"A novel facile synthesis of metal nitride@metal oxide (BN/Gd2O3) nanocomposite and their antibacterial and anticancer activities" (2023, doi:10.1038/s41598-023-49895-4) reports on boron nitride nanosheets and nanoparticles exfoliated by laser in water. What optical gap does a Tauc analysis of their absorption give, and where does the high E2g Raman mode, B moving against N within the layers, lie at room temperature?

The stand-in is bulk hexagonal BN. LDA, PBE and PBEsol should put the gap far too low and r2SCAN somewhat less so, for seconds of work each. A stiff bond-stretching mode suits LDA and PBE well. CPU minutes: LDA and PBE-D3(BJ) phonon runs of the same crystal in the unnamed code, not tabulated here, took roughly one to three.

The LDA gap comes from the unnamed code:

The input (input.yaml):

```yaml
crystal:
  lattice:
    - [2.49824, 0.0, 0.0]
    - [-1.24912, 2.1635393048, 0.0]
    - [0.0, 0.0, 6.6357]
  atoms:
    - { symbol: B, position: [0.3333333333, 0.6666666667, 0.25] }
    - { symbol: B, position: [0.6666666667, 0.3333333333, 0.75] }
    - { symbol: "N", position: [0.3333333333, 0.6666666667, 0.75] }
    - { symbol: "N", position: [0.6666666667, 0.3333333333, 0.25] }
scf:
  occupations: { method: fixed }
output:
  forces: true
  stress: true
  eigenvalues: true
hamiltonian:
  xc: lda
kpoints:
  mp_grid: { grid: [12, 12, 4] }
relax:
  f_tol: 0.001
```

Launched with:

```
dft run input.yaml --threads 2 --pin off --max-ram 6144MiB --backend cpu --events-out ev --progress --plain --runs-dir out
```

Output ([...] marks what is left out):

```
Warning: output.stress: scf.convergence.dr2_threshold = 1e-7 eV (the SCF's general default) is looser than the 4e-10 eV advised for a printed stress (1e-10 eV for each atom of the cell: 4). What an SCF threshold leaves in a stress goes as its square root, and in the [...]
Engine: dft, x86_64-unknown-linux-gnu
Pseudopotentials: kind: paw
Pseudopotential: B, paw, valence charge 3, recommended cutoff 420 eV (normal), B.paw
Pseudopotential: N, paw, valence charge 5, recommended cutoff 420 eV (normal), N.paw
[...]
Crystal: 4 atoms, lattice volume = 35.866 Å³
Basis set: ecut = 420 eV, 689 PW (Γ)
Bands: 12, of which v1, the nominal top of the filled ones, is band 8 counted from 1 (7 counted from 0)
Symmetry: 24 space group operations
Space group: P63/mmc (ITA 194), of the structure as read, at distance tolerance 3.3e-5 Å
[...]
SCF iter   5: F=—  HF=-1052.688534 eV  |F-HF|=—  |Δ(HF+E_count)|=   2.77e-6  Δρ=2.29e-5  dr2=6.29e-8  ethr=5.97e-8  ⟨swp⟩=2.5  Hψ=1160  notcnv=0  defer=4
SCF iter   6: F=-1052.688534 eV  HF=-1052.688534 eV  |F-HF|=5.11e-9  |Δ(HF+E_count)|=   2.13e-8  Δρ=8.18e-6  dr2=8.52e-9  ethr=3.93e-10  ⟨swp⟩=4.6  Hψ=3743  notcnv=0
SCF 1 converged in 6 iterations: F = -1052.688534 eV  dr2 = 8.52e-9
[...]
relax step   1: F+E_penalty+E_count = -1052.68853381 eV  Δ(F+E_penalty+E_count) = +0.000e0 eV  max|allowed force component| = 1.017e-15 eV/Å  Δτ_max = 0.0000 Å  (6 SCF iters, accepted)
SCF converged after 6 iterations
Free energy (F): -1052.688534 eV
[...]
E sigma→0 (E₀):  -1052.688534 eV
Fermi energy:    4.505511 eV
[...]
--- Stress (GPa, compression-positive) ---
       -4.133922      -0.000000       0.000000
       -0.000000      -4.133922      -0.000000
        0.000000      -0.000000      -0.553469
  P = ⅓ Tr σ = -2.9404 GPa (-29.404 kbar)
--- Band table (eV; the first three rows and the last of 57) ---
  k-point 0: bands = ["-13.1233", "-12.8075", "-1.8543", "0.3603", "3.1789", "3.1789", "3.2167", "3.2167", "9.4564", "14.5644", "16.0223", "16.0223"]
[...]
--- Relaxed structure (1 steps of the walk, 1 accepted, 0 SCFs on fresh bases) ---
  F+E_penalty+E_count = -1052.68853381 eV   max|allowed force component| = 1.017e-15 eV/Å
  atoms:
    - { symbol: B, position: [0.33333333333333326, 0.6666666666666665, 0.24999999999999997] }
    - { symbol: B, position: [0.6666666666666665, 0.33333333333333326, 0.7499999999999999] }
    - { symbol: N, position: [0.33333333333333326, 0.6666666666666665, 0.7499999999999999] }
    - { symbol: N, position: [0.6666666666666665, 0.33333333333333326, 0.24999999999999997] }
```

The run used 0.76 s of wall time (1.2 s of CPU time) on 2 threads of Intel Xeon at 2.30GHz, shared host; peak memory 0.35 GiB.

The gap is the smallest distance between bands 8 and 9 at any one k-point. At Γ these bands lie at 3.2167 and 9.4564 eV, about 6.2 eV apart, so the minimum lies elsewhere. The warning about the SCF threshold concerns the stress, not the gap.

Quantum ESPRESSO supplies the phonons:

Input file:

```
&CONTROL
  calculation = 'scf'
  prefix = 'pwscf'
  outdir = './tmp'
  pseudo_dir = './pseudo'
  tprnfor = .true.
  tstress = .true.
  disk_io = 'low'
/
&SYSTEM
  ibrav = 0
  celldm(1) = 8
  nat = 4
  ntyp = 2
  ecutwfc = 84
  nbnd = 14
  occupations = 'smearing'
  smearing = 'fd'
  degauss = 0.00367493
/
&ELECTRONS
  conv_thr = 8d-10
  electron_maxstep = 120
  mixing_beta = 0.5
/
ATOMIC_SPECIES
B     10.8100 B.upf
N     14.0070 N.upf
CELL_PARAMETERS alat
  0.5901236741981   0.0000000000000   0.0000000000000
 -0.2950618370991   0.5110620932419   0.0000000000000
  0.0000000000000   0.0000000000000   1.5674569556474
ATOMIC_POSITIONS crystal
B      0.3333333333    0.6666666667    0.2500000000
B      0.6666666667    0.3333333333    0.7500000000
N      0.3333333333    0.6666666667    0.7500000000
N      0.6666666667    0.3333333333    0.2500000000
K_POINTS automatic
12 12 4 0 0 0
```

Run as:

```
OMP_NUM_THREADS=1 mpirun -n 4 pw.x -nk 4 -in pw.in > pw.out
OMP_NUM_THREADS=1 mpirun -n 4 pw.x -nk 4 -in relax.in > relax.out
OMP_NUM_THREADS=1 mpirun -n 4 pw.x -nk 4 -in scf2.in > scf2.out
OMP_NUM_THREADS=1 mpirun -n 4 ph.x -nk 4 -in ph.in > ph.out
OMP_NUM_THREADS=1 mpirun -n 1 dynmat.x -in dynmat.in > dynmat.out
OMP_NUM_THREADS=1 mpirun -n 1 dynmat.x -in dynmat_lo.in > dynmat_lo.out
```

Printed output ([...] marks what is left out):

```
This program is part of the open-source Quantum ESPRESSO suite
     for quantum simulation of materials; please cite
         "P. Giannozzi et al., J. Phys.:Condens. Matter 21 395502 (2009);
         "P. Giannozzi et al., J. Phys.:Condens. Matter 29 465901 (2017);
         "P. Giannozzi et al., J. Chem. Phys. 152 154105 (2020);
          URL
     in publications or presentations arising from this work. More details at

     Message from routine setup:
     using ibrav=0 with symmetry is DISCOURAGED, use correct ibrav instead

     K-points division:     npool     =       4
     Subspace diagonalization in iterative solution of the eigenvalue problem:
     a serial algorithm will be used

     G-vector sticks info
     --------------------
     sticks:   dense  smooth     PW     G-vecs:    dense   smooth      PW
[...]
     9.0405   9.0405  16.1810  16.1810  18.2758  18.2758

     the Fermi energy is     7.4581 ev

!    total energy              =     -53.68538162 Ry
     estimated scf accuracy    <          1.3E-10 Ry
     smearing contrib. (-TS)   =      -0.00000000 Ry
     internal energy E=F+TS    =     -53.68538162 Ry

     The total energy is F=E-TS. E is the sum of the following terms:
     one-electron contribution =     -15.98714962 Ry
     hartree contribution      =      16.27805017 Ry
     xc contribution           =     -17.23201601 Ry
     ewald contribution        =     -36.74426616 Ry

     convergence has been achieved in   9 iterations

     Forces acting on atoms (cartesian axes, Ry/au):

     atom    1 type  1   force =     0.00000000    0.00000000   -0.00000000
     atom    2 type  1   force =    -0.00000000   -0.00000000    0.00000000
     atom    3 type  2   force =     0.00000000    0.00000000   -0.00000000
     atom    4 type  2   force =    -0.00000000   -0.00000000   -0.00000000

     Total force =     0.000000     Total SCF correction =     0.000000

     Computing stress (Cartesian axis) and pressure

          total   stress  (Ry/bohr**3)                   (kbar)     P=      -29.06
  -0.00027600  -0.00000000   0.00000000          -40.60       -0.00        0.00
  -0.00000000  -0.00027600  -0.00000000           -0.00      -40.60       -0.00
   0.00000000  -0.00000000  -0.00004071            0.00       -0.00       -5.99

=------------------------------------------------------------------------------=
   JOB DONE.
[...]
```

The printed −29.06 kbar belongs to the starting cell; `relax.in` shrinks it before `ph.x` runs. The message discouraging `ibrav=0` concerns how symmetry is recognised. The missing LO–TO term is harmless, since this E2g mode carries no dipole.

| quantity | level | computed | CPU time in min (processor) |
| --- | --- | --- | --- |
| optical gap (Tauc against direct) (eV) | LDA (unnamed code) | 4.52 | 0.021 (Xeon) |
|  | PBE (unnamed code) | 4.66 | 0.028 (Xeon) |
|  | PBEsol (unnamed code) | 4.60 | 0.025 (Xeon) |
|  | r2SCAN (unnamed code) | 5.29 | 0.048 (Xeon) |
|  | PBEsol-D4 (unnamed code) | 4.52 | 0.51 (Xeon) |
| E2g in-plane Raman mode (high) (cm⁻¹) | LDA (QE, PseudoDojo 0.4.1) | 1386.0 | – |
|  | PBE (QE, PseudoDojo 0.4.1) | 1362.0 | – |
|  | PBE-D3BJ TWO-BODY (QE, PseudoDojo 0.4.1) | 1359.1 | – |

The gaps were taken at a measured cell, except PBEsol-D4's, which belongs to its own relaxed cell. The r2SCAN gap used a higher cutoff, and LDA fixed occupations where the others had a slight smearing, which should hardly matter in an insulator. The PBE phonon had a denser mesh and a larger cell than the other two.

For the gap I start from the 4.6 eV of the simpler functionals and add roughly 2 eV for their usual shortfall in a wide-gap insulator. Electron–hole attraction should take back about 0.5 eV and lattice vibrations about 0.3 eV. My estimate is **5.8 ± 0.6 eV**. Defects or scattering in the suspension could pull a Tauc reading below that range.

The harmonic frequencies run from 1359 to 1386 cm⁻¹, with LDA highest in its compact cell. Anharmonicity should lower them by about 1 %, which from the middle of the range gives **1360 ± 20 cm⁻¹**. The bar covers the spread between functionals and a few cm⁻¹ for thin or strained flakes.

Both readings were made on the paper's own samples, and neither comes with an error. Room temperature is named only in a table caption, where it may describe the preparation:

| quantity, as the paper describes it | measured | unit | conditions | method | source |
| --- | --- | --- | --- | --- | --- |
| gap: optical gap from UV-vis absorption | 5.6 | eV | – | UV-vis absorption, Tauc analysis; laser-exfoliated nanosheets and nanoparticles in water | this paper |
| Raman mode: E2g in-plane mode | 1372 | cm⁻¹ | room temperature | Raman spectroscopy; laser-exfoliated nanosheets and nanoparticles from water | this paper |

Both estimates hold: the gap falls 0.2 eV below the centre of its range, the mode 12 cm⁻¹ above. Level by level, computed minus measured:

| level | optical gap (Tauc against direct) (eV) | E2g in-plane Raman mode (high) (cm⁻¹) |
| --- | --- | --- |
| LDA (unnamed code) | −1.08 (−19.2 %) | – |
| PBE (unnamed code) | −0.94 (−16.7 %) | – |
| PBEsol (unnamed code) | −1.00 (−17.8 %) | – |
| r2SCAN (unnamed code) | −0.31 (−5.6 %) | – |
| PBEsol-D4 (unnamed code) | −1.08 (−19.2 %) | – |
| LDA (QE, PseudoDojo 0.4.1) | – | +14.0 (+1.0 %) |
| PBE (QE, PseudoDojo 0.4.1) | – | −10.0 (−0.7 %) |
| PBE-D3BJ TWO-BODY (QE, PseudoDojo 0.4.1) | – | −12.9 (−0.9 %) |

Every gap is too small, and r2SCAN's least so, by a margin that its higher cutoff cannot explain. The true shortfall is larger than the table shows. Electron–hole attraction and vibrations would lower the computed gaps by roughly another 0.8 eV, leaving r2SCAN about 1 eV short and the others nearly 2 eV.

The measured gap is itself loose. The authors expect confinement to widen it, yet it lies below the 6 eV or so that I recall for bulk absorption. Their spectra stop at 200 nm (6.2 eV), which leaves little room above the edge for a Tauc line, and whether a direct or an indirect form was fitted is unclear. An indirect fit would belong beside the smallest gap between any two k-points, which can only be equal to or smaller than the direct gap computed here. The composites give 5.6, 4.9 and 5.5 eV with rising pulse number. The authors read the decrease as Gd2O3 entering the BN, but the recovery at the end could equally be scatter in the fits.

The Raman frequencies all come within about 1 %. Anharmonic lowering would bring LDA onto the measured value and leave the two PBE-based results nearly 2 % low. But LDA's cell is 3 % too small in volume. Part of that is layer spacing, which hardly touches this mode, but the bonds within the layers shorten too and stiffen, so its success is probably in part a cancellation.

The assignment also needs care. The paper's text gives 1372 cm⁻¹ to E2g and a second band at 1426 cm⁻¹ to A1g, while its table sets 1426 beside a cited E2g value of 1365. Ideal h-BN has no A1g mode. If 1426 were E2g, my estimate would fail and the runs would lie 40 to 67 cm⁻¹ low, so they favour 1372. The authors name oxygen vacancies, disorder and phonon confinement as possible causes of shifted modes, and report hydroxyl groups on the BN surface. None of these is in the computed crystal, so what causes the 1426 band remains open.

Quantum ESPRESSO was version 7.5.
